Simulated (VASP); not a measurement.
Here is a VASP 6.6.1 calculation.

INCAR

```
PREC = Accurate
ENCUT = 520
EDIFF = 1E-8
ISMEAR = -1
SIGMA = 0.01
LREAL = Auto
LASPH = T
NELM = 100
ALGO = Fast
ISIF = 2
LWAVE = F
LCHARG = F
GGA = PE
LEFG = T
NELECT = 160.0
NBANDS = 98
```

Contents of KPOINTS:

```
regular mesh
0
Gamma
  3 3 3
```

Contents of POSCAR:

```
Na16S7Cl
1.0
    0.0000000000      6.4983089786      6.4983089786
    6.4983089786      0.0000000000      6.4983089786
    6.4983089786      6.4983089786      0.0000000000
Na Cl S
16 1 7
Direct
    0.1250000000      0.1250000000      0.1250000000
    0.1250000000      0.1250000000      0.6250000000
    0.1250000000      0.6250000000      0.1250000000
    0.1250000000      0.6250000000      0.6250000000
    0.6250000000      0.1250000000      0.1250000000
    0.6250000000      0.1250000000      0.6250000000
    0.6250000000      0.6250000000      0.1250000000
    0.6250000000      0.6250000000      0.6250000000
    0.3750000000      0.3750000000      0.3750000000
    0.3750000000      0.3750000000      0.8750000000
    0.3750000000      0.8750000000      0.3750000000
    0.3750000000      0.8750000000      0.8750000000
    0.8750000000      0.3750000000      0.3750000000
    0.8750000000      0.3750000000      0.8750000000
    0.8750000000      0.8750000000      0.3750000000
    0.8750000000      0.8750000000      0.8750000000
    0.0000000000      0.0000000000      0.0000000000
    0.0000000000      0.0000000000      0.5000000000
    0.0000000000      0.5000000000      0.0000000000
    0.0000000000      0.5000000000      0.5000000000
    0.5000000000      0.0000000000      0.0000000000
    0.5000000000      0.0000000000      0.5000000000
    0.5000000000      0.5000000000      0.0000000000
    0.5000000000      0.5000000000      0.5000000000
```

Potentials or basis: VASP PAW PBE potentials, release 64 (Na_pv, Cl, S).

Launch:

```sh
$ cat potpaw_PBE.64/Na_pv/POTCAR potpaw_PBE.64/Cl/POTCAR potpaw_PBE.64/S/POTCAR > POTCAR
$ mpirun -np 1 vasp_std > vasp.out
```

Q: Predict the band gap on the k mesh.

A: 2.00 eV, direct.

Q: Estimate the largest force.

A: 0.541 eV/Å.

Forces in eV/Å, atoms in the order of the input:
```
Na   0.313  0.313  0.313
Na  -0.313 -0.313  0.313
Na  -0.313  0.313 -0.313
Na  -0.046  0.046  0.046
Na   0.313 -0.313 -0.313
Na   0.046 -0.046  0.046
Na   0.046  0.046 -0.046
Na  -0.046 -0.046 -0.046
Na   0.046  0.046  0.046
Na  -0.046 -0.046  0.046
Na  -0.046  0.046 -0.046
Na  -0.313  0.313  0.313
Na   0.046 -0.046 -0.046
Na   0.313 -0.313  0.313
Na   0.313  0.313 -0.313
Na  -0.313 -0.313 -0.313
Cl   0.000  0.000  0.000
S    0.000  0.000  0.000
S    0.000  0.000  0.000
S    0.000  0.000  0.000
S    0.000  0.000  0.000
S    0.000  0.000  0.000
S    0.000  0.000  0.000
S    0.000  0.000  0.000
```

Caveat: the cell carries a net charge on a neutralising background, which shifts energy and pressure; the cell is charged against a uniform background, so pressure and absolute levels hang on convention. PBE gaps usually lie below the measured ones, often by a third to a half.

Cost: the VASP run behind this (24 atoms in its input) took 7.9 min of wall time on one MPI rank of Intel Xeon 6975P-C (Granite Rapids). The host was shared with other jobs, which can slow a run.
